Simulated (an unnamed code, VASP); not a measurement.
# Cross-check of HfS2 between VASP and the unnamed code, part 2 of 2

One calculation is typed for both programs; each brings its own data sets and cutoff. How far apart do they land?

VASP 6.6.1 and the unnamed code.

So far. Step 2 (VASP: band structure, HSE06, spin-orbit coupling): The k-mesh is coarse for exact exchange; levels may shift by about 0.1 eV on a finer one. Harder data sets than Hf_pv exist (the GW ones), and pressures, volumes and forces can shift noticeably with them.

**3. The unnamed code: band structure, HSE06, spin-orbit coupling**

Level of this step: the unnamed code beside VASP: Kohn-Sham DFT, plane waves, HSE06, spin-orbit coupling (unnamed code).

The unnamed code runs on its fully relativistic PAW (standard-fr) files.

The same cell, functional, mesh and smearing now go to the unnamed code, which takes its cutoff from its data sets.

input.yaml reads:

```yaml
crystal:
  lattice:
    - [3.63966418, 0.0, 0.0]
    - [-1.81983209, 3.1520416411, 0.0]
    - [0.0, 0.0, 6.05556247]
  atoms:
    - { symbol: Hf, position: [0.0, 0.0, 0.0] }
    - { symbol: S, position: [0.66666667, 0.33333333, 0.76395205] }
    - { symbol: S, position: [0.33333333, 0.66666667, 0.23604795] }
hamiltonian:
  xc: { exchange: pbe, correlation: pbe, exx: { coeff: 0.25, omega: 0.2 } }
  pseudopotentials: { kind: paw_fr }
magnetization:
  noncollinear: true
  spin_orbit: true
kpoints:
  mp_grid: { grid: [4, 4, 3] }
  band_path:
    path:
      - [0.0, 0.0, 0.0]
      - [0.4, 0.0, 0.0]
      - [0.4, 0.2, 0.0]
      - [0.2, 0.2, 0.0]
      - [0.0, 0.0, 0.1]
      - [0.0, 0.0, 0.5]
      - [0.4, 0.0, 0.5]
      - [0.5, 0.0, 0.5]
      - [0.4, 0.2, 0.5]
      - [0.2, 0.2, 0.5]
      - [0.5, 0.0, 0.4]
      - [0.33333, 0.33333, 0.0]
      - [0.33333, 0.33333, 0.5]
    npoints: 1
scf:
  occupations: { method: gaussian, width: 0.02 }
  n_extra_bands: 14
output:
  forces: true
  stress: true
  eigenvalues: true
```

The run is started by

```sh
$ dft run input.yaml --threads 4 --pin off --max-ram 9216MiB --backend cpu --events-out ev --progress --plain --runs-dir out
```

Numbers of over 12 decimals in the logs are rounded to 6 here.

What it wrote:

```text
Warning: output.stress: scf.convergence.dr2_threshold = 1e-7 eV (the SCF's general default) is looser than the 3e-10 eV advised for a printed stress (1e-10 eV for each atom of the cell: 3). What an SCF threshold leaves in a stress goes as its square root, and in the free energy as the threshold itself, and one threshold admits the most on a small cell: [figures from the program's tests cut] Set scf.convergence.dr2_threshold to 3e-10 eV or tighter. The threshold is an SCF's pass mark: one that does not reach it within its budget of iterations ends unconverged, or closes short of it on a stop that the run arms, and scf.convergence.dr2_threshold's page says what that costs each kind of run
Warning: output.stress: scf.exx.energy_threshold = 1e-6 eV is looser than the 3e-8 eV advised for a stress under a hybrid functional (1e-8 eV for each atom of the cell: 3). Every SCF of the exchange loop can meet its threshold on dr2 while the loop round them stops early: no threshold on dr2 bounds what that leaves in the stress. Set scf.exx.energy_threshold to 3e-8 eV or tighter. The threshold is the loop's pass mark: a loop that does not reach it within its budget of cycles ends unconverged, and scf.exx.energy_threshold's page has the law
scf.n_extra_bands = 14 over 38 filled bands (N_el = 38.0): the run solves 52 bands
Engine: dft, x86_64-unknown-linux-gnu
Pseudopotentials: kind: paw_fr
Pseudopotential: Hf, paw_fr, valence charge 26, recommended cutoff 420 eV (normal), Hf.paw#standard-fr
Pseudopotential: S, paw_fr, valence charge 6, recommended cutoff 420 eV (normal), S.paw#standard-fr
Functional definition: unnamed
  parameter a_1 = 0.25
  parameter omega_1 = 0.2/angstrom
  exchange = pbe_x + (-a_1)*pbe_x_sr(omega_1) + a_1*exact_x_sr(omega_1)
  correlation = pbe_c
non-collinear run that drives no moment, with spin-orbit: no starting moment large enough to seed its density (crystal.atoms[].spin), no starting occupations that ask for one, no magnetisation constraint and no magnetic field, so the semilocal B_xc is pinned to zero
Crystal: 3 atoms, lattice volume = 69.472 Å³
Basis set: ecut = 420 eV, 1317 PW (Γ), exchange–correlation on 50×50×90 points (8 copies of the dense FFT grid, shifted against one another)
Bands: 52, of which v1, the nominal top of the filled ones, is band 38 counted from 1 (37 counted from 0)
Symmetry: 12 space group operations + 12 with time reversal
Magnetic group: BNS 164.86 (UNI 1316), of the structure as read, at distance tolerance 4.1e-5 Å
k-points: 9 of 48
Projection manifold: j_resolved (fully-relativistic pseudo-atomic orbitals)
Non-local potential: Hf, projectors of the file, l = 0: 3, l = 1: 4, l = 2: 4, l = 3: 6
Non-local potential: S, projectors of the file, l = 0: 2, l = 1: 4, l = 2: 4
PAW form: soft (Blöchl's): semilocal exchange-correlation on the pseudo side does not see the compensation charge
PAW frozen core: Hf, regenerated for the run's functional, and the local potential with it (the file was generated under x = pbe(κ = 0.804, μ = 0.219515), c = pbe(β = 0.066725))
PAW frozen core: S, regenerated for the run's functional, and the local potential with it (the file was generated under x = pbe(κ = 0.804, μ = 0.219515), c = pbe(β = 0.066725))
PAW one-centre angular grid: Hf, 590 points (default); XC on 160 Gauss nodes
PAW one-centre angular grid: S, 110 points (default); XC on 64 Gauss nodes
Initial density: superposition of atomic densities (chi_scale 0.1, normalization cell, long waves kept (reshape's long-wave potential 0.09 eV rms))
Initial wavefunctions: pseudopotential atomic-orbital guess
Functional: x = pbe(κ = 0.804, μ = 0.219515), c = pbe(β = 0.066725), warm-up for x = pbe(κ = 0.804, μ = 0.219515) + 0.25 (exact − pbe) at short range (hse, ω = 0.2 Å⁻¹), c = pbe(β = 0.066725)
SCF iter   1: F=—  HF=-17550.195932 eV  |F-HF|=—  |Δ(HF+E_count)|=         —  Δρ=5.68e-2  dr2=6.92e0  dr2_m=0.00e0 (ungated)  ethr=1.00e-1  |M|=0.00e0 ∫|m|=0.00e0 μB  |m|>n=0.0e0 m-floor=0.0e0 τ_xc=0.0e0  β_m=0.30  ⟨swp⟩=5.1  Hψ=1603  notcnv=0
preconditioner: auto → none  [insulator: Δε(μ)=0.753 eV  Ē_g=13.869 eV  σ=0.020 eV  W_gap=1.00  n_scr=22 (ndim 8)  ℏωp=24.4 eV  f_vac=0.056  D(μ)=0.00/eV (n_scr^D=0)]
SCF iter   2: F=—  HF=-17548.905943 eV  |F-HF|=—  |Δ(HF+E_count)|=    1.29e0  Δρ=2.90e-2  dr2=8.47e-1  dr2_m=0.00e0 (ungated)  ethr=1.82e-2  |M|=0.00e0 ∫|m|=0.00e0 μB  |m|>n=0.0e0 m-floor=0.0e0 τ_xc=0.0e0  β_m=0.28  ⟨swp⟩=4.2  Hψ=1243  notcnv=0
SCF iter   3: F=—  HF=-17548.751087 eV  |F-HF|=—  |Δ(HF+E_count)|=   1.55e-1  Δρ=1.85e-2  dr2=1.46e-1  dr2_m=0.00e0 (ungated)  ethr=2.23e-3  |M|=0.00e0 ∫|m|=0.00e0 μB  |m|>n=0.0e0 m-floor=0.0e0 τ_xc=0.0e0  β_m=0.47  ⟨swp⟩=3.3  Hψ=1089  notcnv=0  defer=2
iter 4 solved again at ethr=2.90e-5 eV; its pass at ethr=3.84e-4 eV (dr2=1.10e-2 eV) is discarded
SCF iter   4: F=—  HF=-17548.747767 eV  |F-HF|=—  |Δ(HF+E_count)|=   3.32e-3  Δρ=4.99e-3  dr2=1.10e-2  dr2_m=0.00e0 (ungated)  ethr=2.90e-5  |M|=0.00e0 ∫|m|=0.00e0 μB  |m|>n=0.0e0 m-floor=0.0e0 τ_xc=0.0e0  β_m=0.57  ⟨swp⟩=3.7  Hψ=2130  notcnv=0  defer=6
[...]
Frozen-core exchange: fock
SCF iter   1: F=—  HF=-17533.721211 eV  |F-HF|=—  |Δ(HF+E_count)|=         —  Δρ=8.85e-5  dr2=7.55e-6  dr2_m=0.00e0 (ungated)  ethr=1.47e-5  |M|=0.00e0 ∫|m|=0.00e0 μB  |m|>n=0.0e0 m-floor=0.0e0 τ_xc=0.0e0  β_m=0.30  ⟨swp⟩=2.3  Hψ=942  notcnv=0
preconditioner: auto → none  [insulator: Δε(μ)=2.045 eV  Ē_g=16.043 eV  σ=0.020 eV  W_gap=1.00  n_scr=22 (ndim 8)  ℏωp=24.4 eV  f_vac=0.110  D(μ)=0.00/eV (n_scr^D=0)]
SCF iter   2: F=—  HF=-17533.721211 eV  |F-HF|=—  |Δ(HF+E_count)|=   7.40e-7  Δρ=4.43e-5  dr2=1.02e-6  dr2_m=0.00e0 (ungated)  ethr=1.92e-8  |M|=0.00e0 ∫|m|=0.00e0 μB  |m|>n=0.0e0 m-floor=0.0e0 τ_xc=0.0e0  β_m=0.62  ⟨swp⟩=4.0  Hψ=996  notcnv=0
SCF iter   3: F=—  HF=-17533.721210 eV  |F-HF|=—  |Δ(HF+E_count)|=   1.16e-7  Δρ=1.30e-5  dr2=5.01e-7  dr2_m=0.00e0 (ungated)  ethr=1.98e-9  |M|=0.00e0 ∫|m|=0.00e0 μB  |m|>n=0.0e0 m-floor=0.0e0 τ_xc=0.0e0  β_m=0.55  ⟨swp⟩=3.2  Hψ=1062  notcnv=0
SCF iter   4: F=—  HF=-17533.721211 eV  |F-HF|=—  |Δ(HF+E_count)|=   1.02e-6  Δρ=5.55e-6  dr2=2.57e-8  dr2_m=0.00e0 (ungated)  ethr=9.08e-10  |M|=0.00e0 ∫|m|=0.00e0 μB  |m|>n=0.0e0 m-floor=0.0e0 τ_xc=0.0e0  β_m=0.55  ⟨swp⟩=4.1  Hψ=1209  notcnv=0
SCF iter   5: F=—  HF=-17533.721212 eV  |F-HF|=—  |Δ(HF+E_count)|=   3.53e-8  Δρ=3.18e-6  dr2=1.31e-8  dr2_m=0.00e0 (ungated)  ethr=4.74e-11  |M|=0.00e0 ∫|m|=0.00e0 μB  |m|>n=0.0e0 m-floor=0.0e0 τ_xc=0.0e0  β_m=0.55  ⟨swp⟩=4.4  Hψ=1249  notcnv=0  defer=2
SCF iter   6: F=-17533.721212 eV  HF=-17533.721212 eV  |F-HF|=3.13e-10  |Δ(HF+E_count)|=   3.50e-9  Δρ=8.78e-7  dr2=5.37e-10  dr2_m=0.00e0 (ungated)  ethr=3.14e-11  |M|=0.00e0 ∫|m|=0.00e0 μB  |m|>n=0.0e0 m-floor=0.0e0 τ_xc=0.0e0  ⟨swp⟩=2.8  Hψ=840  notcnv=0
SCF 3 converged in 6 iterations: F = -17533.721212 eV  dr2 = 5.37e-10
  Residual-converged pass: ⟨swp⟩=3.3  Hψ=1116  notcnv=0  max |occ|·‖R‖ = 5.3e-7 eV (tolerance 5.4e-7 eV)  dr2=5.11e-10  dr2_m=0.00e0 (ungated)  dr2_onsite=3.27e-11  max |Δocc| = 0.0e0
hybrid outer 2: dexx = +1.414e-6 eV, tail = 9.08e-8 eV, Δε = 5.84e-3 eV (about 2.34e-4 eV left of the loop's levels), ΔF = 9.81e-3 eV/Å (tail 1.87e-3)
Projection manifold: j_resolved (fully-relativistic pseudo-atomic orbitals)
Exchange kernel: α = 0.2500, screened, ω = 0.2000 Å⁻¹, Wigner–Seitz truncation, v(0) = 1100.5099 eV·Å³, q-mesh 4×4×3, nearest image of the exchange supercell L = 14.56 Å, pair-density grid 18×18×27, without the augmentation charges, whose exchange is taken in its separable form by FFT convolution over the k-point mesh (sized by the pseudopotential files, 24×24×45 at the most), smooth part of the exact exchange by density-matrix convolution
Frozen-core exchange: fock
SCF iter   1: F=—  HF=-17533.721212 eV  |F-HF|=—  |Δ(HF+E_count)|=         —  Δρ=2.55e-6  dr2=2.61e-9  dr2_m=0.00e0 (ungated)  ethr=1.19e-9  |M|=0.00e0 ∫|m|=0.00e0 μB  |m|>n=0.0e0 m-floor=0.0e0 τ_xc=0.0e0  β_m=0.30  ⟨swp⟩=5.7  Hψ=1122  notcnv=0
preconditioner: auto → none  [insulator: Δε(μ)=2.046 eV  Ē_g=16.043 eV  σ=0.020 eV  W_gap=1.00  n_scr=22 (ndim 8)  ℏωp=24.4 eV  f_vac=0.111  D(μ)=0.00/eV (n_scr^D=0)]
SCF iter   2: F=-17533.721212 eV  HF=-17533.721212 eV  |F-HF|=3.64e-11  |Δ(HF+E_count)|=  1.96e-10  Δρ=6.29e-7  dr2=2.71e-10  dr2_m=0.00e0 (ungated)  ethr=3.74e-12  |M|=0.00e0 ∫|m|=0.00e0 μB  |m|>n=0.0e0 m-floor=0.0e0 τ_xc=0.0e0  ⟨swp⟩=4.0  Hψ=1267  notcnv=0
SCF 4 converged in 2 iterations: F = -17533.721212 eV  dr2 = 2.71e-10
  Residual-converged pass: ⟨swp⟩=2.0  Hψ=716  notcnv=0  max |occ|·‖R‖ = 8.4e-7 eV (tolerance 1.0e-6 eV)  dr2=2.72e-10  dr2_m=0.00e0 (ungated)  dr2_onsite=6.34e-11  max |Δocc| = 0.0e0
hybrid outer 3: dexx = +9.612e-10 eV, tail = 8.65e-10 eV, Δε = 1.49e-4 eV (about 2.68e-5 eV left of the loop's levels), ΔF = 1.50e-4 eV/Å (tail 1.65e-4)
NSCF: frozen V_eff on 13 k-points
hybrid SCF converged: 3 outer / 15 inner (+7 warm-up), last move |dexx| = 9.61e-10 eV, tail = 8.65e-10 eV
Magnetization: |M| = 0.0000 μB,  M = (+0.0000, +0.0000, +0.0000) μB
Absolute magnetization: 0.0000 μB (∫|m|)
  site 0: m = (+0.0000, +0.0000, +0.0000) μB, |m| = 0.0000 μB  (R = 1.05 Å)
  site 1: m = (+0.0000, +0.0000, +0.0000) μB, |m| = 0.0000 μB  (R = 1.05 Å)
  site 2: m = (+0.0000, +0.0000, +0.0000) μB, |m| = 0.0000 μB  (R = 1.05 Å)
Free energy (F): -17533.721212 eV
Frozen-core exchange: fock
Harris-Foulkes:  -17533.721212 eV  (|F-HF|=3.64e-11)
Internal energy: -17533.721212 eV  (E = F + TS)
E sigma→0 (E₀):  -17533.721212 eV
Fermi energy:    8.931834 eV
--- Per-component energies (eV) ---
  E_band       = -322.429790
  E_kinetic    = 630.151200
  E_local      = -8452.094356  (includes V_loc(G=0)·N_el)
  E_nonlocal   = -1203.464846
  E_hartree    = 3896.997820
  E_xc         = -391.353146
  E_vxc        = -349.266821  (∫ρ·V_xc dr)
  E_exx        = -138.346441  (= α·E_x^exact, valence–valence)
  E_paw        = -8080.328184  (= ΣΔE_a)
  E_vpaw       = 1534.942376  (= ΣTr[D̂ρ^β])
  E_aug_tail   = 0.000002  (compensation charges beyond the density's cutoff)
  E_ewald      = -3796.304433
  E_core_change = 1.021172  (= ΣΔE_core)
  E_smearing   = -0.000000  (= −TS)
  E_closure    = 0.000000  (closes the sum)
  Σ components = -17533.721212   (vs F -17533.721212, Δ=0.00e0)
--- Forces (eV/Å), atoms counted from 1 ---
  atom   1  Hf    -0.00000000     0.00000000    -0.00000000
  atom   2  S      0.00000000     0.00000000    -0.02498202
  atom   3  S     -0.00000000    -0.00000000     0.02498202
  max |Σ_I F_I| component: 6.94e-18 eV/Å
--- Stress (GPa, compression-positive) ---
        1.213909       0.000000       0.000000
        0.000000       1.213909       0.000000
        0.000000       0.000000       1.078231
  P = ⅓ Tr σ = 1.1687 GPa (11.687 kbar)
--- Band table (eV; the first three rows and the last of 9) ---
  k-point 0: bands = [... 34 lower, 7.8717, 7.8717, 7.9092, 7.9092, 10.8262, 10.8262, 10.8738, 10.8738, ... 10 higher]
  k-point 1: bands = [... 34 lower, 7.6714, 7.6714, 7.8363, 7.8363, 10.8143, 10.8143, 10.8475, 10.8475, ... 10 higher]
  k-point 2: bands = [... 34 lower, 6.7962, 6.7962, 7.4775, 7.4775, 10.4851, 10.4851, 12.1886, 12.1886, ... 10 higher]
  k-point 8: bands = [... 34 lower, 5.6937, 5.6937, 6.5032, 6.5032, 11.4426, 11.4426, 11.8802, 11.8802, ... 10 higher]
```

Run time: 2.7 min. Hardware: 4 threads of Intel Xeon Platinum 8375C at 2.90GHz (Ice Lake), shared host; peak memory 1.6 GiB.

The column dr2 measures how far the density is from self-consistency, as an energy; F and HF (Harris–Foulkes) agree once it is small.

**4. Differences**

Known differences besides the potentials themselves: spin-orbit coupling enters by fully relativistic files in the unnamed code and inside the spheres in VASP; exact exchange at q = 0 is treated differently, which shows on coarse meshes; VASP keeps PBE cores, the unnamed code makes them for the functional; the data sets hold 38 valence electrons in the unnamed code (fully relativistic PAW (standard-fr) files) and 22 in VASP; the cutoff is 420 eV in the unnamed code and 400 eV in VASP; VASP takes a coarser grid for exact exchange (PRECFOCK = Fast). Total energies have different zeros and are not compared.

Compared:

| quantity | unnamed code | VASP | difference |
| --- | --- | --- | --- |
| gap over the path points (eV) | 1.999 | 1.957 | +0.043 |

Forces (eV/Å; atoms numbered as in POSCAR):

| atom | unnamed code x, y, z | VASP x, y, z |
| --- | --- | --- |
| Hf1 | 0.000, 0.000, 0.000 | 0.000, 0.000, 0.000 |
| S2 | 0.000, 0.000, -0.025 | 0.000, 0.000, 0.104 |
| S3 | 0.000, 0.000, 0.025 | 0.000, 0.000, -0.104 |

Levels at points of the path, from each program's valence-band top (eV; 8 filled, then empty):

```
k (reciprocal lattice)                                                                        unnamed                                                                           VASP
     0.000 0.000 0.000    -3.09 -3.09 -0.24 -0.24 -0.04 -0.04 0.00 0.00 2.92 2.92 2.96 2.96 3.76 3.76    -3.08 -3.08 -0.22 -0.22 -0.04 -0.04 0.00 0.00 2.85 2.85 2.90 2.90 3.70 3.70
     0.400 0.000 0.000  -2.94 -2.94 -2.74 -2.74 -1.60 -1.60 -1.37 -1.37 2.21 2.21 4.97 4.97 5.28 5.28  -2.94 -2.94 -2.74 -2.74 -1.59 -1.59 -1.36 -1.36 2.17 2.17 4.88 4.88 5.20 5.20
     0.400 0.200 0.000  -3.01 -3.01 -2.50 -2.50 -2.35 -2.35 -1.79 -1.79 3.27 3.27 4.70 4.70 5.00 5.00  -2.98 -2.98 -2.49 -2.49 -2.36 -2.36 -1.77 -1.77 3.23 3.23 4.63 4.63 4.94 4.94
     0.200 0.200 0.000  -3.35 -3.35 -2.73 -2.73 -2.11 -2.11 -0.90 -0.90 3.29 3.29 3.98 3.98 5.36 5.36  -3.35 -3.35 -2.71 -2.71 -2.11 -2.11 -0.90 -0.90 3.23 3.23 3.93 3.93 5.27 5.27
     0.000 0.000 0.100  -3.09 -3.09 -0.31 -0.31 -0.12 -0.12 -0.01 -0.01 2.92 2.92 2.96 2.96 3.81 3.81  -3.08 -3.08 -0.31 -0.31 -0.12 -0.12 -0.01 -0.01 2.85 2.85 2.90 2.90 3.74 3.74
     0.000 0.000 0.500  -3.06 -3.06 -1.76 -1.76 -0.26 -0.26 -0.10 -0.10 2.90 2.90 2.93 2.93 4.02 4.02  -3.06 -3.06 -1.75 -1.75 -0.25 -0.25 -0.10 -0.10 2.83 2.83 2.87 2.87 3.95 3.95
     0.400 0.000 0.500  -2.84 -2.84 -2.40 -2.40 -1.33 -1.33 -1.03 -1.03 2.08 2.08 4.97 4.97 5.22 5.22  -2.84 -2.84 -2.40 -2.40 -1.31 -1.31 -1.04 -1.04 2.04 2.04 4.88 4.88 5.14 5.14
     0.500 0.000 0.500  -2.88 -2.88 -2.53 -2.53 -1.33 -1.33 -0.99 -0.99 2.00 2.00 5.10 5.10 5.35 5.35  -2.88 -2.88 -2.54 -2.54 -1.30 -1.30 -0.99 -0.99 1.96 1.96 5.00 5.00 5.27 5.27
     0.400 0.200 0.500  -3.01 -3.01 -2.60 -2.60 -2.07 -2.07 -1.48 -1.48 3.08 3.08 4.72 4.72 5.00 5.00  -2.99 -2.99 -2.59 -2.59 -2.08 -2.08 -1.48 -1.48 3.04 3.04 4.64 4.64 4.93 4.93
     0.200 0.200 0.500  -2.79 -2.79 -2.34 -2.34 -2.12 -2.12 -0.99 -0.99 3.45 3.45 3.59 3.59 5.22 5.22  -2.79 -2.79 -2.31 -2.31 -2.12 -2.12 -0.99 -0.99 3.39 3.39 3.54 3.54 5.13 5.13
```

The forces differ by 61 meV/Å r.m.s., where the r.m.s. force is 0.012 eV/Å in the unnamed code and 0.049 eV/Å in VASP: the cell lies near the minimum of the unnamed code, so a percentage would say little (all taken over all components). Among the levels compared at these points, filled levels agree within 30 meV and empty ones within 100 meV.

**5. Further runs**

Further runs change the set-up of one program: the unnamed code's method, potentials or start, or VASP's data sets, cutoff or form of LDA. The table gives the unnamed code less VASP for each quantity, since a change that brings one quantity closer may part another.

```csv
run,r.m.s. force difference (meV/Å),gap over the path points (eV)
as above,61,0.043
cores kept as stored,58,0.046
The unnamed code's larger PAW set (cutoff 620 eV),62,0.039
norm-conserving potentials (cutoff 789 eV),82,0.074
```

Wall times of the further runs, in the table's order: the unnamed code 2.6 min, the unnamed code 11 min and the unnamed code 1.8 min, on 4 threads of Intel Xeon Platinum 8375C at 2.90GHz (Ice Lake), shared host.

**6. Outcome**

| Item | Value |
| --- | --- |
| r.m.s. force difference (band structure, HSE06, spin-orbit coupling) | 61 meV/Å |
| difference in gap over the path points (band structure, HSE06, spin-orbit coupling) | 0.043 eV |

**Reading.** The r.m.s. force difference is 61 meV/Å (band structure, HSE06, spin-orbit coupling), beyond the 12 meV/Å picked in this series as the mark of a large difference. Band structure, HSE06, spin-orbit coupling, norm-conserving potentials (cutoff 789 eV): r.m.s. force difference goes from 61 to 82 meV/Å; the difference in gap over the path points goes from 0.043 to 0.074 eV. How closely two codes agree says nothing of how well the functional describes the real material.

[Lines on the potential files, build, host, timing and source positions are cut from VASP's logs without a mark.]

[Logs are printed without paths, hosts, clocks, repeated set-up lines and the standing remarks that a program may print on its own settings, such as how far it seeks lower states.]

[Hosts, paths, dates, database ids (printed as entryN), source tags and the programs' standing remarks are cut or masked in the printed files.]
